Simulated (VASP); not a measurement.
# CdAu (P-6m2) in VASP: single point with PBEsol

Aim: the single point of CdAu with PBEsol.

Everything below comes from runs of VASP 6.6.1. Logs are shortened: lines on timing, memory, paths and dates and some standing lists are left out, and cuts for length are marked.

### Step 1. The cell of the first run

It takes space group P-6m2 (No. 187, hexagonal). The conventional cell has a = 3.029 Å, b = 3.029 Å, c = 4.602 Å, α = 90.00°, β = 90.00°, γ = 120.00°. Within 3.8 Å of Cd (site symmetry -6m2) lie 6 Au at 2.89 Å and 6 Cd at 3.03 Å. Within 3.8 Å of Au (site symmetry -6m2) lie 6 Cd at 2.89 Å and 6 Au at 3.03 Å.

### Step 2. Single point, PBEsol

INCAR reads:

```
ALGO = Normal
EDIFF = 1E-6
ENCUT = 630
GGA = PS
GGA_COMPAT = False
ISIF = 2
ISMEAR = 0
LASPH = True
LCHARG = False
LREAL = False
LWAVE = False
NBANDS = 26
NELM = 120
PREC = Accurate
SIGMA = 0.15
```

KPOINTS reads:

```
k-points
0
Gamma
  18 18 12
```

POSCAR reads:

```
CdAu
1.0
    3.0288123484      0.0000000000      0.0000000000
   -1.5144061742      2.6230284370      0.0000000000
    0.0000000000      0.0000000000      4.6015363125
Cd Au
1 1
Direct
    0.0000000000      0.0000000000      0.0000000000
    0.3333333333      0.6666666667      0.5000000000
```

Potentials or basis: VASP PAW PBE potentials, release 64 (Cd_sv_GW, Au_sv_GW).

Run with:

```
$ cat potpaw_PBE.64/Cd_sv_GW/POTCAR potpaw_PBE.64/Au_sv_GW/POTCAR > POTCAR
$ mpirun -np 1 vasp_std > vasp.out
```

OUTCAR:

```text
EDIFF = 1E-6
   ENCUT = 630
   GGA = PS
   ISIF = 2
   ISMEAR = 0
   LASPH = True
   LREAL = False
   NELM = 120
   PREC = Accurate

 ion  position               nearest neighbor table
   1  0.000  0.000  0.000-   2 2.89   2 2.89   2 2.89   2 2.89   2 2.89   2 2.89
   2  0.333  0.667  0.500-   1 2.89   1 2.89   1 2.89   1 2.89   1 2.89   1 2.89

  LATTYP: Found a hexagonal cell.
 ALAT       =     3.0288123484
 C/A-ratio  =     1.5192543424

  Lattice vectors:

 A1 = (   3.0288123484,   0.0000000000,   0.0000000000)
 A2 = (  -1.5144061742,   2.6230284370,   0.0000000000)
 A3 = (   0.0000000000,   0.0000000000,   4.6015363125)

Analysis of symmetry for initial positions (statically):
=====================================================================
 Subroutine PRICEL returns:
 Original cell was already a primitive cell.

 Routine SETGRP: Setting up the symmetry group for a
 hexagonal supercell.

 Subroutine GETGRP returns: Found 12 space group operations
 (whereof 12 operations were pure point group operations)
 out of a pool of 24 trial point group operations.

The static configuration has the point symmetry D_3h.

Analysis of symmetry for dynamics (positions and initial velocities):
=====================================================================
 Subroutine PRICEL returns:
 Original cell was already a primitive cell.

 Routine SETGRP: Setting up the symmetry group for a
 hexagonal supercell.

 Subroutine GETGRP returns: Found 12 space group operations
 (whereof 12 operations were pure point group operations)
 out of a pool of 24 trial point group operations.

The dynamic configuration has the point symmetry D_3h.

 Subroutine INISYM returns: Found 12 space group operations
 (whereof 12 operations are pure point group operations),
 and found     1 'primitive' translations

----------------------------------------------------------------------------------------

                                     Primitive cell

  volume of cell :      36.5576

  direct lattice vectors                    reciprocal lattice vectors
     3.028812348  0.000000000  0.000000000     0.330162415  0.190619359  0.000000000
    -1.514406174  2.623028437  0.000000000     0.000000000  0.381238719  0.000000000
     0.000000000  0.000000000  4.601536313     0.000000000  0.000000000  0.217318724

  length of vectors
     3.028812348  3.028812348  4.601536313     0.381238719  0.381238719  0.217318724

  position of ions in fractional coordinates (direct lattice)
     0.000000000  0.000000000  0.000000000
     0.333333333  0.666666667  0.500000000

  ion indices of the primitive-cell ions
   primitive index   ion index
                 1           1
                 2           2

----------------------------------------------------------------------------------------

 KPOINTS: k-points

Automatic generation of k-mesh.
 Grid dimensions read from file:
 generate k-points for:   18   18   12

 Generating k-lattice:

  Cartesian coordinates                     Fractional coordinates (reciprocal lattice)
     0.018342356  0.010589964  0.000000000     0.055555556  0.000000000  0.000000000
     0.000000000  0.021179929  0.000000000     0.000000000  0.055555556  0.000000000
     0.000000000  0.000000000  0.018109894     0.000000000  0.000000000  0.083333333

  Length of vectors
     0.021179929  0.021179929  0.018109894

  Shift w.r.t. Gamma in fractional coordinates (k-lattice)
     0.000000000  0.000000000  0.000000000

 Subroutine IBZKPT returns following result:
 ===========================================

 Found    259 irreducible k-points:

 Following reciprocal coordinates:
            Coordinates               Weight
  0.000000  0.000000  0.000000      1.000000
  0.055556  0.000000  0.000000      6.000000
  0.111111  0.000000  0.000000      6.000000
  0.166667 -0.000000  0.000000      6.000000
  0.222222  0.000000  0.000000      6.000000
  0.277778  0.000000  0.000000      6.000000
[... 16 lines left out ...]
  0.333333  0.111111  0.000000     12.000000
  0.388889  0.111111  0.000000     12.000000
 [... further k-points ...]
   k-points           NKPTS =    259   k-points in BZ     NKDIM =    259   number of bands    NBANDS=     26
   number of dos      NEDOS =    301   number of ions     NIONS =      2
   total plane-waves  NPLWV =  31360
   dimension x,y,z NGX =    28 NGY =   28 NGZ =   40
   dimension x,y,z NGXF=    56 NGYF=   56 NGZF=   80
   ions per type =               1   1
   NGX,Y,Z   is equivalent  to a cutoff of  15.37, 15.37, 14.45 a.u.
   NGXF,Y,Z  is equivalent  to a cutoff of  30.74, 30.74, 28.90 a.u.
 SYSTEM =  unknown system
   PREC   = accura    normal or accurate (medium, high low for compatibility)
   ISTART =      0    job   : 0-new  1-cont  2-samecut
   ICHARG =      2    charge: 1-file 2-atom 10-const
   ISPIN  =      1    spin polarized calculation?
   LNONCOLLINEAR =      F non collinear calculations
   LSORBIT =      F    spin-orbit coupling
   LASPH  =      T    aspherical Exc in radial PAW
   ENCUT  =  630.0 eV  46.30 Ry    6.80 a.u.   6.20  6.20  9.42*2*pi/ulx,y,z
   NELM   =    120;   NELMIN=  2; NELMDL= -5     # of ELM steps
   EDIFF  = 0.1E-05   stopping-criterion for ELM
   LREAL  =      F    real-space projection
   EDIFFG = 0.1E-04   stopping-criterion for IOM
   NSW    =      0    number of steps for IOM
   IBRION =     -1    ionic relax: 0-MD 1-quasi-New 2-CG
   NFREE  =      0    steps in history (QN), initial steepest desc. (CG)
   ISIF   =      2    stress and relaxation
   ISYM   =      2    0-nonsym 1-usesym 2-fastsym
   POTIM  = 0.5000    time-step for ionic-motion
   TEBEG  =    0.0;   TEEND  =   0.0 temperature during run
   PSTRESS=    0.0 pullay stress
   NELECT =      39.0000    total number of electrons
   NUPDOWN=      -1.0000    fix difference up-down
   EMIN   =  10.00;   EMAX   =-10.00  energy-range for DOS
   EFERMI =   0.00;   METHOD = LEGACY
   ISMEAR =     0;   SIGMA  =   0.15  broadening in eV -4-tet -1-fermi 0-gaus
   EFERMI_NEDOS =   21; number of points for ismear=-14 and -15
   IALGO  =     38    algorithm
   IMIX   =      4    mixing-type and parameters
     AMIX     =   0.40;   BMIX     =  1.00
     AMIX_MAG =   1.60;   BMIX_MAG =  1.00
  volume/ion in A,a.u.               =      18.28       123.35
  Fermi-wavevector in a.u.,A,eV,Ry     =   1.672773  3.161082 38.071399  2.798169
  Thomas-Fermi vector in A             =   2.757861
   LORBIT       =      0    0 simple, 1 ext, 2 COOP (PROOUT), +10 PAW based schemes
   GGA     = PS    functional components
   LHFCALC =     F    Hartree Fock is set to
   AEXX    =    0.0000 exact exchange contribution
   IVDW    =     0    specifies the selected vdW correction
   LEPSILON=     F    determine dielectric tensor
   LRPA    =     F    only Hartree local field effects (RPA)
 non-spin polarized calculation
 Gauss-broadening in eV      SIGMA  =   0.15
  energy-cutoff  :      630.00
  volume of cell :       36.56
 maximum number of plane-waves:      1336
 NGX is ok and might be reduce to    28
   NGX = 13   NGY = 13   NGZ = 19

 number of electron      39.0000006 magnetization

 Free energy of the ion-electron system (eV)
  ---------------------------------------------------
  ext. energy  EPLUGINS =         0.00000000
  ---------------------------------------------------
  free energy    TOTEN  =        -4.83933247 eV

  energy without entropy =       -4.83268533  energy(sigma->0) =       -4.83600890

 E-fermi :   7.8904     XC(G=0): -12.7533

 val. band max:        7.8901403754   @ k =   0.1111   0.1111   0.0833
 cond. band min:       7.8990484885   @ k =   0.1111   0.0556   0.0000
 fundamental gap:      0.0089081130
 Fermi energy:         7.8904432189

 k-point     1 :       0.0000    0.0000    0.0000
  band No.  band energies     occupation
      1     -98.0194      2.00000
      2     -94.8968      2.00000
      3     -55.9661      2.00000
      4     -55.9661      2.00000
      5     -55.9405      2.00000
      6     -49.3609      2.00000
[... 18 lines left out ...]
     25      23.4259      0.00000
     26      24.6415      0.00000

 k-point     2 :       0.0556    0.0000    0.0000
  band No.  band energies     occupation
      1     -98.0193      2.00000
      2     -94.8967      2.00000
      3     -55.9674      2.00000
      4     -55.9664      2.00000
      5     -55.9404      2.00000
      6     -49.3606      2.00000
[... 18 lines left out ...]
     25      23.7407      0.00000
     26      24.4698      0.00000

 k-point     3 :       0.1111    0.0000    0.0000
  band No.  band energies     occupation
      1     -98.0190      2.00000
      2     -94.8964      2.00000
      3     -55.9711      2.00000
      4     -55.9674      2.00000
      5     -55.9400      2.00000
      6     -49.3598      2.00000
[... 18 lines left out ...]
     25      24.2327      0.00000
     26      24.4087      0.00000

 k-point     4 :       0.1667   -0.0000    0.0000
  band No.  band energies     occupation
      1     -98.0185      2.00000
      2     -94.8960      2.00000
      3     -55.9767      2.00000
      4     -55.9689      2.00000
      5     -55.9393      2.00000
      6     -49.3585      2.00000
[... 18 lines left out ...]
     25      23.3776      0.00000
     26      24.4145      0.00000
[... 496 lines left out ...]
      1     -98.0165      2.00000
      2     -94.8943      2.00000
      3     -55.9980      2.00000
      4     -55.9769      2.00000
      5     -55.9365      2.00000
      6     -49.3532      2.00000
[... 18 lines left out ...]
     25      19.7834      0.00000
     26      21.7769      0.00000

 k-point    23 :       0.3333    0.1111    0.0000
  band No.  band energies     occupation
      1     -98.0161      2.00000
      2     -94.8939      2.00000
      3     -56.0029      2.00000
      4     -55.9788      2.00000
      5     -55.9359      2.00000
      6     -49.3520      2.00000
[... 18 lines left out ...]
     25      18.6791      0.00000
     26      21.4100      0.00000

 k-point    24 :       0.3889    0.1111    0.0000
  band No.  band energies     occupation
      1     -98.0158      2.00000
      2     -94.8936      2.00000
      3     -56.0061      2.00000
      4     -55.9800      2.00000
      5     -55.9355      2.00000
      6     -49.3512      2.00000
[... 18 lines left out ...]
     25      17.7456      0.00000
     26      21.0077      0.00000

 [... further k-points ...]

------------------------ aborting loop because EDIFF is reached ----------------------------------------

  FORCE on cell =-STRESS in cart. coord.  units (eV):
  Direction    XX          YY          ZZ          XY          YZ          ZX
  --------------------------------------------------------------------------------------
  -------------------------------------------------------------------------------------
  Total       -0.0197942     -0.0197942     -0.1078224      0.0000000      0.0000000      0.0000000
  in kB       -0.8675002     -0.8675002     -4.7254313      0.0000000      0.0000000      0.0000000
  external PRESSURE =      -2.1534772 kB  Pullay stress =       0.0000000 kB

 VOLUME and BASIS-vectors are now :
 -----------------------------------------------------------------------------
  energy-cutoff  :      630.00
  volume of cell :       36.56
      direct lattice vectors                 reciprocal lattice vectors
     3.028812348  0.000000000  0.000000000     0.330162415  0.190619359  0.000000000
    -1.514406174  2.623028437  0.000000000     0.000000000  0.381238719  0.000000000
     0.000000000  0.000000000  4.601536313     0.000000000  0.000000000  0.217318724

 POSITION                                       TOTAL-FORCE (eV/Angst)
 -----------------------------------------------------------------------------------
      0.00000      0.00000      0.00000         0.000000     -0.000000      0.000000
     -0.00000      1.74869      2.30077         0.000000      0.000000      0.000000
 -----------------------------------------------------------------------------------
    total drift:                                0.000001     -0.000000     -0.000000

  FREE ENERGIE OF THE ION-ELECTRON SYSTEM (eV)
  ---------------------------------------------------
  free  energy   TOTEN  =        -4.8393324680 eV

  energy  without entropy=       -4.8326853304  energy(sigma->0) =       -4.83600890
```

It took 8.1 min on 1 thread of AMD EPYC 7R43 (Zen 3), shared host; peak memory 0.47 GiB.

What came out:

```
Free energy            : -4.8393 eV
Pressure               : -0.2 GPa
Band gap on the k mesh : zero (an odd number of electrons rules out a gap without spin polarisation)
```

Stress tensor (GPa, compression positive):
```
-0.09  0.00  0.00
 0.00 -0.09  0.00
 0.00  0.00 -0.47
```

Caveat: the PAW data sets were made with another functional, which shifts forces and pressure a little; spin-orbit coupling is left out, which moves the levels of the heavy elements.
